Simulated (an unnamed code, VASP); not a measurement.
# Cross-check of CeO2 between VASP and the unnamed code, part 2 of 2

One calculation is typed for both programs; each brings its own data sets. How far apart do they land? The cell is taken from a series of runs on this material, whose earlier steps may have relaxed, scaled, displaced or heated it; both programs get it as it stands.

VASP 6.6.1 and the unnamed code.

So far: Set-up; the unnamed code: zone-centre phonons, PBEsol, DFT+U.

### Step 3. VASP: zone-centre phonons, PBEsol, DFT+U

Level of this step: PBEsol, DFT+U (Ce f 5 eV), no spin polarisation; plane waves and PAW (Ce, O) (VASP).

The same cell, functional and mesh now go to VASP, with its own data sets.

Lines of VASP's logs that name or quote its potential files are left out.

INCAR

```
SYSTEM = CeO2
PREC = Accurate
ENCUT = 600
EDIFF = 1E-08
NELM = 200
ISMEAR = 0
SIGMA = 0.01
LREAL = .FALSE.
ALGO = Normal
GGA = PS
NBANDS = 18
LDAU = .TRUE.
LDAUTYPE = 2
LDAUL = 3 -1
LDAUU = 5 0
LDAUJ = 0 0
LDAUPRINT = 1
LASPH = .TRUE.
LMAXMIX = 6
LORBIT = 11
LWAVE = .FALSE.
LCHARG = .FALSE.
ISIF = 2
IBRION = 6
NFREE = 2
POTIM = 0.015
NSW = 1
GGA_COMPAT = .FALSE.
EFERMI = MIDGAP
KPAR = 2
```

POSCAR

```
CeO2
1.0
    0.0000000000      2.7036500000      2.7036500000
    2.7036500000      0.0000000000      2.7036500000
    2.7036500000      2.7036500000      0.0000000000
Ce O
1 2
Direct
    0.0000000000      0.0000000000      0.0000000000
    0.2500000000      0.2500000000      0.2500000000
    0.7500000000      0.7500000000      0.7500000000
```

KPOINTS

```
Automatic mesh
0
Gamma
8 8 8
0 0 0
```

PAW data sets: Ce and O (PBE family, release 64).

Run with:

```sh
> mpirun -np 2 vasp_std
```

Numbers of over 12 decimals in the logs are rounded to 6 here.

Log:

```text
[banner, memory and clock lines left out]
running    2 mpi-ranks, on    1 nodes
 distrk:  each k-point on    1 cores,    2 groups
 distr:  one band on    1 cores,    1 groups

 POSCAR found type information on POSCAR CeO
 POSCAR found :  2 types and       3 ions
|                                                                             |
|               ----> ADVICE to this user running VASP <----                  |
|                                                                             |
|     You enforced a specific xc type in the INCAR file but a different       |
|     [... a line on the potential file left out ...]
|     I HOPE YOU KNOW WHAT YOU ARE DOING!                                     |
|                                                                             |

 LDA part: xc-table for (Slater+PW92), standard interpolation
 POSCAR, INCAR and KPOINTS ok, starting setup
 FFT: planning ... GRIDC
 FFT: planning ... GRID_SOFT
 FFT: planning ... GRID
 WAVECAR not read
 entering main loop
       N       E                     dE             d eps       ncg     rms          rms(c)
DAV:   1     0.263167359680E+03    0.26317E+03   -0.12397E+04  1044   0.196E+03
DAV:   2     0.172077019921E+02   -0.24596E+03   -0.22372E+03  1440   0.322E+02
DAV:   3    -0.300480714032E+02   -0.47256E+02   -0.40399E+02  1348   0.162E+02
DAV:   4    -0.318359118530E+02   -0.17878E+01   -0.17859E+01  1586   0.325E+01
DAV:   5    -0.319223739201E+02   -0.86462E-01   -0.86442E-01  1710   0.624E+00    0.270E+01
DAV:   6    -0.259715263097E+02    0.59508E+01   -0.50086E+01  1592   0.486E+01    0.103E+01
DAV:   7    -0.258680276858E+02    0.10350E+00   -0.12122E+01  1456   0.379E+01    0.126E+01
DAV:   8    -0.255812426455E+02    0.28679E+00   -0.20737E+00  1664   0.146E+01    0.216E+00
DAV:   9    -0.256549873034E+02   -0.73745E-01   -0.34216E-01  1712   0.513E+00    0.315E+00
DAV:  10    -0.256080545391E+02    0.46933E-01   -0.19897E-01  1670   0.483E+00    0.114E+00
DAV:  11    -0.256049068171E+02    0.31477E-02   -0.19305E-02  1608   0.144E+00    0.251E-01
DAV:  12    -0.256048998081E+02    0.70089E-05   -0.44804E-03  1850   0.542E-01    0.138E-01
DAV:  13    -0.256047895580E+02    0.11025E-03   -0.11875E-03  1610   0.351E-01    0.689E-02
DAV:  14    -0.256048285045E+02   -0.38946E-04   -0.35356E-04  1630   0.196E-01    0.646E-02
DAV:  15    -0.256047919814E+02    0.36523E-04   -0.15684E-04  1628   0.128E-01    0.982E-03
DAV:  16    -0.256047915622E+02    0.41916E-06   -0.94010E-06  1572   0.268E-02    0.525E-03
DAV:  17    -0.256047916022E+02   -0.39954E-07   -0.10968E-06  1494   0.711E-03    0.477E-03
DAV:  18    -0.256047914422E+02    0.15997E-06   -0.10354E-06  1690   0.110E-02    0.110E-03
DAV:  19    -0.256047914446E+02   -0.23408E-08   -0.57907E-08  1372   0.251E-03
   1 F= -.25604791E+02 E0= -.25604791E+02  d E =0.000000E+00
[...]
2 F= -.25603759E+02 E0= -.25603759E+02  d E =0.000000E+00
[...]
3 F= -.25603759E+02 E0= -.25603759E+02  d E =0.000000E+00
[...]
4 F= -.25603824E+02 E0= -.25603824E+02  d E =0.000000E+00
 Finite differences progress:
  Degree of freedom:   2/  2
  Displacement:        1/  2
  Total:               3/  4
 bond charge predicted
       N       E                     dE             d eps       ncg     rms          rms(c)
DAV:   1    -0.256008941220E+02    0.29302E-02   -0.33506E+00  3466   0.125E+01    0.284E-01
DAV:   2    -0.256042377598E+02   -0.33436E-02   -0.42565E-02  4392   0.176E+00    0.277E-01
DAV:   3    -0.256039059713E+02    0.33179E-03   -0.28278E-03  5680   0.433E-01    0.151E-01
DAV:   4    -0.256038497850E+02    0.56186E-04   -0.11525E-03  5216   0.313E-01    0.583E-02
DAV:   5    -0.256038281974E+02    0.21588E-04   -0.23101E-04  5088   0.150E-01    0.243E-02
DAV:   6    -0.256038239819E+02    0.42155E-05   -0.22793E-05  5464   0.405E-02    0.157E-02
DAV:   7    -0.256038244579E+02   -0.47600E-06   -0.74922E-06  5568   0.226E-02    0.359E-03
DAV:   8    -0.256038243131E+02    0.14484E-06   -0.14199E-06  5768   0.949E-03    0.110E-03
DAV:   9    -0.256038243249E+02   -0.11853E-07   -0.17670E-07  4840   0.337E-03    0.871E-04
DAV:  10    -0.256038243216E+02    0.33228E-08   -0.59825E-08  5088   0.209E-03
   5 F= -.25603824E+02 E0= -.25603824E+02  d E =0.000000E+00
 Finite differences progress:
  Degree of freedom:   2/  2
  Displacement:        2/  2
  Total:               4/  4
```

OUTCAR, selected parts (step 3):

```text
ion  position               nearest neighbor table
   1  0.000  0.000  0.000-   3 2.34   3 2.34   3 2.34   2 2.34   3 2.34   2 2.34   2 2.34   2 2.34

  LATTYP: Found a face centered cubic cell.
 ALAT       =     5.4073000000

 Subroutine GETGRP returns: Found 48 space group operations
 (whereof 48 operations were pure point group operations)

The static configuration has the point symmetry O_h .

 Found     29 irreducible k-points:

   k-points           NKPTS =     29   k-points in BZ     NKDIM =     29   number of bands    NBANDS=     18

   dimension x,y,z NGX =    32 NGY =   32 NGZ =   32
   dimension x,y,z NGXF=    64 NGYF=   64 NGZF=   64

   ENCUT  =  600.0 eV  44.10 Ry    6.64 a.u.   7.64  7.64  7.64*2*pi/ulx,y,z

   NELECT =      24.0000    total number of electrons

 k-points in reciprocal lattice and weights: Automatic mesh
   0.00000000  0.00000000  0.00000000       0.002
   0.12500000  0.00000000  0.00000000       0.016
   0.25000000  0.00000000  0.00000000       0.016
   0.37500000  0.00000000  0.00000000       0.016
   0.50000000  0.00000000  0.00000000       0.008
   0.12500000  0.12500000  0.00000000       0.012
   0.25000000  0.12500000  0.00000000       0.047
   0.37500000  0.12500000  0.00000000       0.047
   0.50000000  0.12500000  0.00000000       0.047
[...]
-0.37500000  0.50000000  0.12500000       0.023
  -0.25000000  0.50000000  0.25000000       0.012

atom =   1  type =  1  l = 3

 onsite density matrix

spin component  1

  0.0400 -0.0000  0.0098 -0.0004 -0.0000  0.0002 -0.0000
 -0.0000  0.1393 -0.0000  0.0000  0.0011  0.0000 -0.0014
  0.0098 -0.0000  0.0349 -0.0002  0.0000 -0.0001  0.0000
 -0.0004  0.0000 -0.0002  0.0476  0.0000  0.0000 -0.0000
 -0.0000  0.0011  0.0000  0.0000  0.0349 -0.0000 -0.0098
  0.0002  0.0000 -0.0001  0.0000 -0.0000  0.0273 -0.0000
 -0.0000 -0.0014  0.0000 -0.0000 -0.0098 -0.0000  0.0400

spin component  2

 occupancies and eigenvectors

  o =  0.0271  v = -0.4352 -0.0000  0.5573 -0.0028 -0.0000  0.7071 -0.0000  0.0000  0.0000  0.0000  0.0000  0.0000  0.0000  0.0000      0.0000  0.0000  0.0000  0.0000  0.0000  0.0000  0.0000  0.0000  0.0000  0.0000  0.0000  0.0000  0.0000  0.0000
  o =  0.0271  v =  0.0000  0.0000  0.0000  0.0000  0.0000  0.0000  0.0000 -0.4352 -0.0000  0.5573 -0.0028 -0.0000  0.7071 -0.0000      0.0000  0.0000  0.0000  0.0000  0.0000  0.0000  0.0000  0.0000  0.0000  0.0000  0.0000  0.0000  0.0000  0.0000
  o =  0.0273  v = -0.0000 -0.0000  0.0000 -0.0000  0.7906  0.0000  0.6124  0.0000  0.0000  0.0000  0.0000  0.0000  0.0000  0.0000      0.0000  0.0000  0.0000  0.0000  0.0000  0.0000  0.0000  0.0000  0.0000  0.0000  0.0000  0.0000  0.0000  0.0000
  o =  0.0273  v =  0.0000  0.0000  0.0000  0.0000  0.0000  0.0000  0.0000 -0.0000 -0.0000  0.0000 -0.0000  0.7906  0.0000  0.6124      0.0000  0.0000  0.0000  0.0000  0.0000  0.0000  0.0000  0.0000  0.0000  0.0000  0.0000  0.0000  0.0000  0.0000
  o =  0.0275  v =  0.4315  0.0000 -0.5602  0.0019  0.0000  0.7071  0.0000  0.0000  0.0000  0.0000  0.0000  0.0000  0.0000  0.0000      0.0000  0.0000  0.0000  0.0000  0.0000  0.0000  0.0000  0.0000  0.0000  0.0000  0.0000  0.0000  0.0000  0.0000
  o =  0.0275  v =  0.0000  0.0000  0.0000  0.0000  0.0000  0.0000  0.0000  0.4315  0.0000 -0.5602  0.0019  0.0000  0.7071  0.0000      0.0000  0.0000  0.0000  0.0000  0.0000  0.0000  0.0000  0.0000  0.0000  0.0000  0.0000  0.0000  0.0000  0.0000
  o =  0.0472  v =  0.0000  0.0000  0.0000  0.0000  0.0000  0.0000  0.0000  0.5573  0.0000  0.4352  0.7071 -0.0000  0.0028  0.0000      0.0000  0.0000  0.0000  0.0000  0.0000  0.0000  0.0000  0.0000  0.0000  0.0000  0.0000  0.0000  0.0000  0.0000
[...]
o =  0.0480  v =  0.0000  0.0000  0.0000  0.0000  0.0000  0.0000  0.0000 -0.5602  0.0000 -0.4315  0.7071  0.0000 -0.0019 -0.0000      0.0000  0.0000  0.0000  0.0000  0.0000  0.0000  0.0000  0.0000  0.0000  0.0000  0.0000  0.0000  0.0000  0.0000
  o =  0.0480  v = -0.5602  0.0000 -0.4315  0.7071  0.0000 -0.0019 -0.0000  0.0000  0.0000  0.0000  0.0000  0.0000  0.0000  0.0000      0.0000  0.0000  0.0000  0.0000  0.0000  0.0000  0.0000  0.0000  0.0000  0.0000  0.0000  0.0000  0.0000  0.0000
  o =  0.1394  v = -0.0000 -0.9998 -0.0000  0.0000 -0.0115  0.0000  0.0148  0.0000  0.0000  0.0000  0.0000  0.0000  0.0000  0.0000      0.0000  0.0000  0.0000  0.0000  0.0000  0.0000  0.0000  0.0000  0.0000  0.0000  0.0000  0.0000  0.0000  0.0000
  o =  0.1394  v =  0.0000  0.0000  0.0000  0.0000  0.0000  0.0000  0.0000 -0.0000 -0.9998 -0.0000  0.0000 -0.0115  0.0000  0.0148      0.0000  0.0000  0.0000  0.0000  0.0000  0.0000  0.0000  0.0000  0.0000  0.0000  0.0000  0.0000  0.0000  0.0000

 average (electrostatic) potential at core
       1 -78.3089       2 -67.5966       3 -67.5964

 E-fermi :   6.7757

 k-point     1 :       0.0000    0.0000    0.0000
  band No.  band energies     occupation
    ...
      8       1.4253      2.00000
      9       1.4408      2.00000
     10       5.0418      2.00000
     11       5.0583      2.00000
     12       5.0743      2.00000
     13       8.2393      0.00000
     14       8.5233      0.00000
     15       8.5261      0.00000
     16       8.5289      0.00000
     17       8.9532      0.00000
    ...

 k-point     2 :       0.1250    0.0000    0.0000
  band No.  band energies     occupation
    ...
      8       1.5926      2.00000
      9       1.8356      2.00000
     10       4.8807      2.00000
     11       4.9469      2.00000
     12       4.9682      2.00000
     13       8.2558      0.00000
     14       8.5012      0.00000
     15       8.5049      0.00000
     16       8.5257      0.00000
     17       8.8309      0.00000
    ...

 k-point     3 :       0.2500    0.0000    0.0000
  band No.  band energies     occupation
    ...
      8       1.9398      2.00000
      9       2.8249      2.00000
     10       4.5336      2.00000
     11       4.7833      2.00000
     12       4.7970      2.00000
     13       8.2896      0.00000
     14       8.4263      0.00000
     15       8.4283      0.00000
     16       8.5290      0.00000
     17       8.5838      0.00000
    ...

 k-point     4 :       0.3750    0.0000    0.0000
  band No.  band energies     occupation
    ...
      8       2.2466      2.00000
      9       3.7663      2.00000
     10       4.3184      2.00000
     11       4.7464      2.00000
     12       4.7469      2.00000
     13       8.1291      0.00000
     14       8.3612      0.00000
     15       8.3612      0.00000
     16       8.5324      0.00000
     17       8.5489      0.00000
    ...

 k-point     5 :       0.5000    0.0000    0.0000
  band No.  band energies     occupation
    ...
      8       2.3505      2.00000
      9       4.1958      2.00000
     10       4.1976      2.00000
     11       4.7749      2.00000
     12       4.7813      2.00000
     13       7.9884      0.00000
     14       8.3399      0.00000
     15       8.3406      0.00000
     16       8.5338      0.00000
     17       8.6203      0.00000
    ...

 k-point     6 :       0.1250    0.1250    0.0000
  band No.  band energies     occupation
    ...
      8       1.6880      2.00000
      9       1.8925      2.00000
     10       4.3451      2.00000
     11       5.1669      2.00000
     12       5.1672      2.00000
     13       8.2628      0.00000
     14       8.4648      0.00000
     15       8.5309      0.00000
     16       8.5311      0.00000
     17       8.7310      0.00000
    ...

  Total        0.9473162      0.9450923      0.9450923      0.0000000      0.0588077      0.0000000
  in kB       38.3993745     38.3092269     38.3092269      0.0000000      2.3837647      0.0000000
  external PRESSURE =      38.3392761 kB  Pullay stress =       0.0000000 kB

  energy-cutoff  :      600.00
  volume of cell :       39.53
      direct lattice vectors                 reciprocal lattice vectors
     0.000000000  2.703650000  2.703650000    -0.184935180  0.184935180  0.184935180
     2.703650000  0.000000000  2.703650000     0.184935180 -0.184935180  0.184935180
     2.703650000  2.703650000  0.000000000     0.184935180  0.184935180 -0.184935180

 POSITION                                       TOTAL-FORCE (eV/Angst)
 -----------------------------------------------------------------------------------
      0.00000      0.00000      0.00000        -0.068758      0.000000      0.000000
      1.33683      1.35183      1.35183         0.129003      0.000000      0.000000
      4.05548      4.05548      4.05548        -0.060245      0.000000      0.000000
 -----------------------------------------------------------------------------------
    total drift:                               -0.000081      0.000000      0.000000

  FREE ENERGIE OF THE ION-ELECTRON SYSTEM (eV)
  ---------------------------------------------------
  free  energy   TOTEN  =       -25.6038243216 eV

  energy  without entropy=      -25.6038243216  energy(sigma->0) =      -25.60382432

 Eigenvectors and eigenvalues of the dynamical matrix
 ----------------------------------------------------

   1 f  =   13.879335 THz    87.206431 2PiTHz  462.964770 cm-1    57.400290 meV
             X         Y         Z           dx          dy          dz
      0.000000  0.000000  0.000000    -0.000000    0.000000   -0.000000
      1.351825  1.351825  1.351825    -0.691893    0.145890   -0.000000
      4.055475  4.055475  4.055475     0.691893   -0.145890   -0.000000

   2 f  =   13.879335 THz    87.206431 2PiTHz  462.964770 cm-1    57.400290 meV
             X         Y         Z           dx          dy          dz
      0.000000  0.000000  0.000000    -0.000000    0.000000    0.000000
      1.351825  1.351825  1.351825     0.145890    0.691893    0.000000
      4.055475  4.055475  4.055475    -0.145890   -0.691893   -0.000000

   3 f  =   13.879335 THz    87.206431 2PiTHz  462.964770 cm-1    57.400290 meV
             X         Y         Z           dx          dy          dz
      0.000000  0.000000  0.000000    -0.000000   -0.000000   -0.000000
      1.351825  1.351825  1.351825    -0.000000   -0.000000    0.707107
      4.055475  4.055475  4.055475     0.000000    0.000000   -0.707107

   4 f  =    9.279535 THz    58.305038 2PiTHz  309.531971 cm-1    38.377056 meV
             X         Y         Z           dx          dy          dz
      0.000000  0.000000  0.000000     0.415869   -0.044236    0.105455
      1.351825  1.351825  1.351825    -0.615123    0.065431   -0.155982
      4.055475  4.055475  4.055475    -0.615123    0.065431   -0.155982

   5 f  =    9.279535 THz    58.305038 2PiTHz  309.531971 cm-1    38.377056 meV
             X         Y         Z           dx          dy          dz
      0.000000  0.000000  0.000000     0.109579    0.040368   -0.415196
      1.351825  1.351825  1.351825    -0.162081   -0.059709    0.614127
      4.055475  4.055475  4.055475    -0.162081   -0.059709    0.614127

   6 f  =    9.279535 THz    58.305038 2PiTHz  309.531971 cm-1    38.377056 meV
             X         Y         Z           dx          dy          dz
      0.000000  0.000000  0.000000    -0.032714   -0.427128   -0.050162
      1.351825  1.351825  1.351825     0.048388    0.631776    0.074196
      4.055475  4.055475  4.055475     0.048388    0.631776    0.074196

   7 f/i=    0.001222 THz     0.007679 2PiTHz    0.040766 cm-1     0.005054 meV
             X         Y         Z           dx          dy          dz
      0.000000  0.000000  0.000000    -0.585425    0.686477    0.001083
      1.351825  1.351825  1.351825    -0.197896    0.232055    0.000366
      4.055475  4.055475  4.055475    -0.197896    0.232055    0.000366

   8 f/i=    0.001222 THz     0.007679 2PiTHz    0.040766 cm-1     0.005054 meV
             X         Y         Z           dx          dy          dz
      0.000000  0.000000  0.000000    -0.686462   -0.585401   -0.007181
      1.351825  1.351825  1.351825    -0.232050   -0.197887   -0.002428
      4.055475  4.055475  4.055475    -0.232050   -0.197887   -0.002428

   9 f/i=    0.001222 THz     0.007679 2PiTHz    0.040766 cm-1     0.005054 meV
             X         Y         Z           dx          dy          dz
      0.000000  0.000000  0.000000    -0.004761   -0.005484    0.902177
      1.351825  1.351825  1.351825    -0.001610   -0.001854    0.304969
      4.055475  4.055475  4.055475    -0.001610   -0.001854    0.304969

 ELASTIC MODULI CONTR FROM IONIC RELAXATION (kBar)
 Direction    XX          YY          ZZ          XY          YZ          ZX
 --------------------------------------------------------------------------------
 XX          -0.0000     -0.0000     -0.0000      0.0000     -0.0000     -0.0000
 YY          -0.0000     -0.0000     -0.0000      0.0000      0.0000     -0.0000
 ZZ          -0.0000     -0.0000     -0.0000     -0.0000      0.0000     -0.0000
 XY           0.0000      0.0000     -0.0000    -98.6556      0.0000     -0.0000
 YZ          -0.0000      0.0000      0.0000      0.0000    -98.6556     -0.0000
 ZX          -0.0000     -0.0000     -0.0000     -0.0000     -0.0000    -98.6556
 --------------------------------------------------------------------------------

 total charge
# of ion       s       p       d       f       tot
--------------------------------------------------
    1        2.010   5.808   0.988   0.717   9.523
    2        1.565   3.450   0.000   0.000   5.016
    3        1.565   3.450   0.000   0.000   5.016
--------------------------------------------------
tot          5.140  12.708   0.988   0.717  19.554
```

CONTCAR:

```
CeO2
   1.00000000000000
     0.0000000000000000    2.7036500000000001    2.7036500000000001
     2.7036500000000001    0.0000000000000000    2.7036500000000001
     2.7036500000000001    2.7036500000000001    0.0000000000000000
  Ce              O
     1     2
Direct
     0.0000000000000000    0.0000000000000000    0.0000000000000000
     0.2527740277032900    0.2472259722967100    0.2472259722967100
     0.7500000000000000    0.7500000000000000    0.7500000000000000
```

This run has no spin polarisation, so a moment on Ce, if there is one, isn't seen. The last energy, forces, stress and levels in OUTCAR belong to the last displaced cell, not to the cell of POSCAR. DFT+U on an f shell has many metastable occupations, and no search among them was made.

Levels, forces or a CONTCAR printed for this step are those of its last displaced cell, not of the structure at rest.

### Step 4. Comparison

Known differences besides the potentials themselves: U acts on the PAW sphere in VASP and on atomic orbitals in the unnamed code, so only states and trends compare; fixed occupations in the unnamed code, narrow Gaussian smearing in VASP; the cutoff is 420 eV in the unnamed code and 600 eV in VASP; the unnamed code makes its cores anew for this functional, VASP keeps those of its PBE data sets; VASP uses finite displacements, the unnamed code perturbation theory. Total energies have different zeros and are not compared.

Both answers:

| quantity | unnamed code | VASP | difference |
| --- | --- | --- | --- |
| optical mode 1 to 3 (cm⁻¹) | 280.9 | 309.5 | -9.24 % |
| optical mode 4 to 6 (cm⁻¹) | 448.1 | 463.0 | -3.21 % |

Modes are paired by rising frequency, not by their patterns, so a pair may set unlike modes beside each other; they are those without the splitting of longitudinal modes.

### Step 5. Summary of results

```yaml
r_m_s_difference_of_the_optical_zone_centre_modes_each_program_s_sorted_by_frequency_zone_centre_phonons_pbesol_dft_u: 23 cm⁻¹
difference_in_optical_mode_1_to_3_zone_centre_phonons_pbesol_dft_u: -9.2 %
```

**Reading.** The r.m.s. difference of the optical zone-centre modes, each program's sorted by frequency is 23 cm⁻¹ (zone-centre phonons, PBEsol, DFT+U). Among the rows given in per cent, the largest difference of the zone-centre phonons, PBEsol, DFT+U pair is in optical mode 1 to 3, -9.2 %. What causes the difference of the zone-centre phonons, PBEsol, DFT+U pair stays open here. How closely two codes agree says nothing of how well the functional describes the real material.

[Lines on the potential files, build, host, timing and source positions are cut from VASP's logs without a mark.]

[Logs are printed without paths, hosts, clocks, repeated set-up lines and the standing remarks that a program may print on its own settings, such as how far it seeks lower states.]

[Hosts, paths, dates, database ids (printed as entryN), source tags and the programs' standing remarks are cut or masked in the printed files.]

[VASP runs that did not converge can be left out without a line of their own.]
